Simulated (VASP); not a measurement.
# HfTeS (I4mm) in VASP: relaxation of cell and atoms with PBE

Aim: the relaxation of cell and atoms of HfTeS with PBE.

All numbers are computed with VASP 6.6.1; they aren't measurements. Logs are shortened: lines on timing, memory, paths and dates and some standing lists are left out, and cuts for length are marked.

## (1) The cell of the first run

The structure is tetragonal, space group I4mm (No. 107). Conventional cell: a = 3.712 Å, b = 3.712 Å, c = 9.302 Å, α = 90.00°, β = 90.00°, γ = 90.00°. Within 4.0 Å of Hf (site symmetry 4mm) lie 5 Te at 3.01 to 3.17 Å and 5 S at 3.05 to 3.09 Å and 4 Hf at 3.71 Å. Te (site symmetry 4mm) has 5 Hf at 3.01 to 3.17 Å and 5 S at 3.04 to 3.08 Å and 4 Te at 3.71 Å within 4.0 Å. Within 4.0 Å of S (site symmetry 4mm) lie 5 Te at 3.04 to 3.08 Å and 5 Hf at 3.05 to 3.09 Å and 4 S at 3.71 Å.

The cell was generated, and may not be a known phase.

## (2) Relaxation of cell and atoms, PBE

INCAR reads:

```
SYSTEM = HfTeS
ALGO = Normal ; EDIFF = 1E-7
EDIFFG = -0.04 ; ENCUT = 500
GGA = PE ; GGA_COMPAT = .False.
IBRION = 2 ; ISIF = 3
ISMEAR = 0 ; LASPH = .True.
LCHARG = .False. ; LREAL = .False.
LWAVE = .False. ; NELM = 120
NELMIN = 4 ; NSW = 90
PREC = Accurate ; SIGMA = 0.1
```

KPOINTS reads:

```
k-points
0
Gamma
  6 6 6
  0 0 0
```

POSCAR reads:

```
HfTeS
1.0
   -1.8562380400      1.8562380400      4.6511483600
    1.8562380400     -1.8562380400      4.6511483600
    1.8562380400      1.8562380400     -4.6511483600
Hf Te S
1 1 1
Direct
    0.9970355000      0.9970355000      0.0000000000
    0.3381925500      0.3381925500      0.0000000000
    0.6647719100      0.6647719100      0.0000000000
```

Potentials or basis: VASP PAW PBE potentials, release 64 (Hf_pv, Te, S).

Started as:

```
> cat potpaw_PBE.64/Hf_pv/POTCAR potpaw_PBE.64/Te/POTCAR potpaw_PBE.64/S/POTCAR > POTCAR
> mpirun -np 1 vasp_std > vasp.out
```

OUTCAR:

```text
SYSTEM = HfTeS
   EDIFF = 1E-7
   EDIFFG = -0.04
   ENCUT = 500
   GGA = PE
   IBRION = 2
   ISIF = 3
   ISMEAR = 0
   LASPH = .True.
   LREAL = .False.
   NELM = 120
   NELMIN = 4
   NSW = 90
   PREC = Accurate

 ion  position               nearest neighbor table
   1  0.997  0.997  0.000-   2 3.01   2 3.01   2 3.01   2 3.01   3 3.05   3 3.05   3 3.05   3 3.05
                             3 3.09   2 3.17
   2  0.338  0.338  0.000-   1 3.01   1 3.01   1 3.01   1 3.01   3 3.04   3 3.08   3 3.08   3 3.08
                             3 3.08   1 3.17
   3  0.665  0.665  0.000-   2 3.04   1 3.05   1 3.05   1 3.05   1 3.05   2 3.08   2 3.08   2 3.08
                             2 3.08   1 3.09

  LATTYP: Found a body centered tetragonal cell.
 ALAT       =     3.7124760800
 C/A-ratio  =     2.5056852945

  Lattice vectors:

 A1 = (  -1.8562380400,   1.8562380400,   4.6511483600)
 A2 = (   1.8562380400,  -1.8562380400,   4.6511483600)
 A3 = (   1.8562380400,   1.8562380400,  -4.6511483600)

Analysis of symmetry for initial positions (statically):
=====================================================================
 Subroutine PRICEL returns:
 Original cell was already a primitive cell.

 Routine SETGRP: Setting up the symmetry group for a
 body centered tetragonal supercell.

 Subroutine GETGRP returns: Found  8 space group operations
 (whereof  8 operations were pure point group operations)
 out of a pool of 16 trial point group operations.

The static configuration has the point symmetry C_4v.

Analysis of symmetry for dynamics (positions and initial velocities):
=====================================================================
 Subroutine PRICEL returns:
 Original cell was already a primitive cell.

 Routine SETGRP: Setting up the symmetry group for a
 body centered tetragonal supercell.

 Subroutine GETGRP returns: Found  8 space group operations
 (whereof  8 operations were pure point group operations)
 out of a pool of 16 trial point group operations.

The dynamic configuration has the point symmetry C_4v.

 Subroutine INISYM returns: Found  8 space group operations
 (whereof  8 operations are pure point group operations),
 and found     1 'primitive' translations

----------------------------------------------------------------------------------------

                                     Primitive cell

  volume of cell :      64.1044

  direct lattice vectors                    reciprocal lattice vectors
    -1.856238040  1.856238040  4.651148360     0.000000000  0.269362005  0.107500334
     1.856238040 -1.856238040  4.651148360     0.269362005  0.000000000  0.107500334
     1.856238040  1.856238040 -4.651148360     0.269362005  0.269362005  0.000000000

  length of vectors
     5.340825815  5.340825815  5.340825815     0.290021053  0.290021053  0.380935400

  position of ions in fractional coordinates (direct lattice)
     0.997035500  0.997035500  0.000000000
     0.338192550  0.338192550  0.000000000
     0.664771910  0.664771910  0.000000000

  ion indices of the primitive-cell ions
   primitive index   ion index
                 1           1
                 2           2
                 3           3

----------------------------------------------------------------------------------------

 KPOINTS: k-points

Automatic generation of k-mesh.
 Grid dimensions read from file:
 generate k-points for:    6    6    6

 Generating k-lattice:

  Cartesian coordinates                     Fractional coordinates (reciprocal lattice)
     0.000000000  0.044893667  0.017916722     0.166666667  0.000000000  0.000000000
     0.044893667  0.000000000  0.017916722     0.000000000  0.166666667  0.000000000
     0.044893667  0.044893667  0.000000000     0.000000000  0.000000000  0.166666667

  Length of vectors
     0.048336842  0.048336842  0.063489233

  Shift w.r.t. Gamma in fractional coordinates (k-lattice)
     0.000000000  0.000000000  0.000000000

 Subroutine IBZKPT returns following result:
 ===========================================

 Found     30 irreducible k-points:

 Following reciprocal coordinates:
            Coordinates               Weight
  0.000000  0.000000  0.000000      1.000000
  0.166667  0.000000 -0.000000      8.000000
  0.333333 -0.000000  0.000000      8.000000
  0.500000  0.000000  0.000000      4.000000
  0.166667  0.166667  0.000000      8.000000
  0.333333  0.166667 -0.000000     16.000000
[... 16 lines left out ...]
 -0.333333 -0.333333  0.166667      8.000000
 -0.166667 -0.333333  0.166667      8.000000
 [... further k-points ...]
   k-points           NKPTS =     30   k-points in BZ     NKDIM =     30   number of bands    NBANDS=     15
   number of dos      NEDOS =    301   number of ions     NIONS =      3
   total plane-waves  NPLWV =  64000
   dimension x,y,z NGX =    40 NGY =   40 NGZ =   40
   dimension x,y,z NGXF=    80 NGYF=   80 NGZF=   80
   ions per type =               1   1   1
   NGX,Y,Z   is equivalent  to a cutoff of  12.45, 12.45, 12.45 a.u.
   NGXF,Y,Z  is equivalent  to a cutoff of  24.90, 24.90, 24.90 a.u.
 SYSTEM =  HfTeS
   PREC   = accura    normal or accurate (medium, high low for compatibility)
   ISTART =      0    job   : 0-new  1-cont  2-samecut
   ICHARG =      2    charge: 1-file 2-atom 10-const
   ISPIN  =      1    spin polarized calculation?
   LNONCOLLINEAR =      F non collinear calculations
   LSORBIT =      F    spin-orbit coupling
   LASPH  =      T    aspherical Exc in radial PAW
   ENCUT  =  500.0 eV  36.75 Ry    6.06 a.u.   9.74  9.74  9.74*2*pi/ulx,y,z
   NELM   =    120;   NELMIN=  4; NELMDL= -5     # of ELM steps
   EDIFF  = 0.1E-06   stopping-criterion for ELM
   LREAL  =      F    real-space projection
   EDIFFG = -.4E-01   stopping-criterion for IOM
   NSW    =     90    number of steps for IOM
   IBRION =      2    ionic relax: 0-MD 1-quasi-New 2-CG
   NFREE  =      1    steps in history (QN), initial steepest desc. (CG)
   ISIF   =      3    stress and relaxation
   ISYM   =      2    0-nonsym 1-usesym 2-fastsym
   POTIM  = 0.5000    time-step for ionic-motion
   TEBEG  =    0.0;   TEEND  =   0.0 temperature during run
   PSTRESS=    0.0 pullay stress
   NELECT =      22.0000    total number of electrons
   NUPDOWN=      -1.0000    fix difference up-down
   EMIN   =  10.00;   EMAX   =-10.00  energy-range for DOS
   EFERMI =   0.00;   METHOD = LEGACY
   ISMEAR =     0;   SIGMA  =   0.10  broadening in eV -4-tet -1-fermi 0-gaus
   EFERMI_NEDOS =   21; number of points for ismear=-14 and -15
   IALGO  =     38    algorithm
   IMIX   =      4    mixing-type and parameters
     AMIX     =   0.40;   BMIX     =  1.00
     AMIX_MAG =   1.60;   BMIX_MAG =  1.00
  volume/ion in A,a.u.               =      21.37       144.20
  Fermi-wavevector in a.u.,A,eV,Ry     =   1.146181  2.165968 17.874395  1.313731
  Thomas-Fermi vector in A             =   2.282866
   LORBIT       =      0    0 simple, 1 ext, 2 COOP (PROOUT), +10 PAW based schemes
   GGA     = PE    functional components
   LHFCALC =     F    Hartree Fock is set to
   AEXX    =    0.0000 exact exchange contribution
   IVDW    =     0    specifies the selected vdW correction
   LEPSILON=     F    determine dielectric tensor
   LRPA    =     F    only Hartree local field effects (RPA)
 conjugate gradient relaxation of ions
 non-spin polarized calculation
 Gauss-broadening in eV      SIGMA  =   0.10
  energy-cutoff  :      500.00
  volume of cell :       64.10
 maximum number of plane-waves:      1653
   NGX = 19   NGY = 19   NGZ = 19

--------------------------------------- Ionic step        1  -------------------------------------------

 number of electron      21.9999999 magnetization

 Free energy of the ion-electron system (eV)
  ---------------------------------------------------
  ext. energy  EPLUGINS =         0.00000000
  ---------------------------------------------------
  free energy    TOTEN  =       -18.99269599 eV

  energy without entropy =      -18.98784592  energy(sigma->0) =      -18.99027095

------------------------ aborting loop because EDIFF is reached ----------------------------------------

  FORCE on cell =-STRESS in cart. coord.  units (eV):
  Direction    XX          YY          ZZ          XY          YZ          ZX
  --------------------------------------------------------------------------------------
  -------------------------------------------------------------------------------------
  Total       -1.4505692     -1.4505692     -2.9820304      0.0000000      0.0000000      0.0000000
  in kB      -36.2544648    -36.2544648    -74.5306868      0.0000000      0.0000000      0.0000000
  external PRESSURE =     -49.0132055 kB  Pullay stress =       0.0000000 kB
[... 92 lines left out ...]
  FREE ENERGIE OF THE ION-ELECTRON SYSTEM (eV)
  ---------------------------------------------------
  free  energy   TOTEN  =       -19.1216068110 eV

  energy  without entropy=      -19.1190534499  energy(sigma->0) =      -19.12033013

[... ionic steps 4 to 21 ...]

--------------------------------------- Ionic step       22  -------------------------------------------

 number of electron      21.9999999 magnetization

------------------------ aborting loop because EDIFF is reached ----------------------------------------

  FORCE on cell =-STRESS in cart. coord.  units (eV):
  Direction    XX          YY          ZZ          XY          YZ          ZX
  --------------------------------------------------------------------------------------
  -------------------------------------------------------------------------------------
  Total        0.0805009      0.0805009     -0.0029937      0.0000000     -0.0000000      0.0000000
  in kB        2.0059062      2.0059062     -0.0745970      0.0000000     -0.0000000      0.0000000
  external PRESSURE =       1.3124051 kB  Pullay stress =       0.0000000 kB
[... 59 lines left out ...]
  energy  without entropy=      -19.6583968290  energy(sigma->0) =      -19.66034893

--------------------------------------- Ionic step       24  -------------------------------------------

 number of electron      21.9999998 magnetization

 Free energy of the ion-electron system (eV)
  ---------------------------------------------------
  ext. energy  EPLUGINS =         0.00000000
  ---------------------------------------------------
  free energy    TOTEN  =       -19.66284669 eV

  energy without entropy =      -19.65910012  energy(sigma->0) =      -19.66097341

 E-fermi :   7.5730     XC(G=0): -10.7689

 val. band max:        7.4997289127   @ k =   0.1667   0.0000  -0.0000
 cond. band min:       7.6201488806   @ k =   0.5000   0.5000   0.3333
 fundamental gap:      0.1204199679
 Fermi energy:         7.5729941663

 k-point     1 :       0.0000    0.0000    0.0000
  band No.  band energies     occupation
      1     -24.2812      2.00000
      2     -24.1067      2.00000
      3     -24.1067      2.00000
      4      -7.2726      2.00000
      5      -4.1232      2.00000
      6       0.7528      2.00000
      7       4.5615      2.00000
      8       4.5615      2.00000
      9       5.5638      2.00000
     10       7.2937      1.99992
     11       7.2937      1.99992
     12       7.6427      0.32441
     13       9.3749      0.00000
     14       9.5889      0.00000
     15      11.1369      0.00000
[... 397 lines left out ...]
 k-point    24 :      -0.1667   -0.3333    0.1667
  band No.  band energies     occupation
      1     -24.2754      2.00000
      2     -24.1607      2.00000
      3     -24.1014      2.00000
      4      -6.8384      2.00000
      5      -4.4347      2.00000
      6       1.8318      2.00000
      7       3.2969      2.00000
      8       4.4489      2.00000
      9       5.3645      2.00000
     10       6.1913      2.00000
     11       7.1905      2.00000
     12       7.2263      2.00000
     13       9.3409      0.00000
     14      10.0248      0.00000
     15      10.5741      0.00000

 [... further k-points ...]
[... 5 lines left out ...]
  --------------------------------------------------------------------------------------
  -------------------------------------------------------------------------------------
  Total        0.0302211      0.0302211      0.0816950      0.0000000      0.0000000      0.0000000
  in kB        0.7503321      0.7503321      2.0283278      0.0000000      0.0000000      0.0000000
  external PRESSURE =       1.1763307 kB  Pullay stress =       0.0000000 kB
[... 18 lines left out ...]
  FREE ENERGIE OF THE ION-ELECTRON SYSTEM (eV)
  ---------------------------------------------------
  free  energy   TOTEN  =       -19.6628466950 eV

  energy  without entropy=      -19.6591001216  energy(sigma->0) =      -19.66097341

 reached required accuracy - stopping structural energy minimisation
```

It took 7.8 min on 1 thread of Intel Xeon 8481C, shared host; peak memory 0.27 GiB.

Results:

- Free energy: -19.6628 eV
- Relaxed volume: 21.51 Å³/atom
- Relaxed cell: a = 5.964 Å, b = 5.964 Å, c = 5.964 Å, α = 146.45°, β = 146.45°, γ = 48.18°
- Space group after relaxing (to 0.1 Å): I4mm (No. 107)
- Energy gained by relaxing: 223.4 meV/atom
- Ionic steps: 24
- Pressure after relaxing: 0.1 GPa
- Largest force after relaxing: 0.018 eV/Å
- Band gap on the k mesh: zero (bands 11 and 12 overlap by 0.93 eV)

Forces in eV/Å, atoms in the order of the input:
```
Hf   0.000  0.000 -0.018
Te   0.000  0.000  0.003
S    0.000  0.000  0.016
```

The path:
```
step  energy change (eV)  largest force (eV/Å)  pressure (GPa)  volume (Å³)
   1              0.0000                1.2929           -4.90        64.10
   2             -0.1082                0.9171            5.16        58.22
   3             -0.1289                0.9447            1.88        59.78
   4             -0.2138                0.7043            1.13        60.14
   5             -0.2449                0.9523            1.27        61.24
   6             -0.2863                0.2258            0.76        60.71
   7             -0.3289                0.1716            0.44        60.95
   8             -0.4282                0.3222            0.02        61.64
   9             -0.5082                1.0535            0.86        62.86
  10             -0.5784                0.7364            0.07        63.28
  11             -0.6343                0.5220           -0.85        63.94
  12             -0.6388                0.5666           -1.03        64.14
  13             -0.6394                0.5849           -1.08        64.21
  14             -0.6540                0.4080            0.12        63.55
  15             -0.6585                0.2172            1.31        62.96
  16             -0.6657                0.0358            0.52        63.58
  17             -0.6663                0.0316            0.23        63.82
  18             -0.6675                0.0338           -0.05        64.07
  19             -0.6680                0.0858           -0.43        64.42
  20             -0.6687                0.0895           -0.23        64.37
  21             -0.6692                0.0942            0.06        64.31
  22             -0.6692                0.0948            0.13        64.30
  23             -0.6696                0.0682            0.13        64.36
  24             -0.6702                0.0183            0.12        64.53
```

Final structure:
```yaml
crystal:
  lattice:
    - [-1.72139, 1.72139, 5.44440]
    - [1.72139, -1.72139, 5.44440]
    - [1.72139, 1.72139, -5.44440]
  atoms:
    - { symbol: Hf, position: [0.02799, 0.02799, 0.00000] }
    - { symbol: Te, position: [0.34635, 0.34635, 0.00000] }
    - { symbol: S, position: [0.62566, 0.62566, 0.00000] }
```

Caveat: spin-orbit coupling is left out, which moves the levels of the heavy elements.

The gap in the log of VASP goes by the Fermi energy; the results here count the filled bands.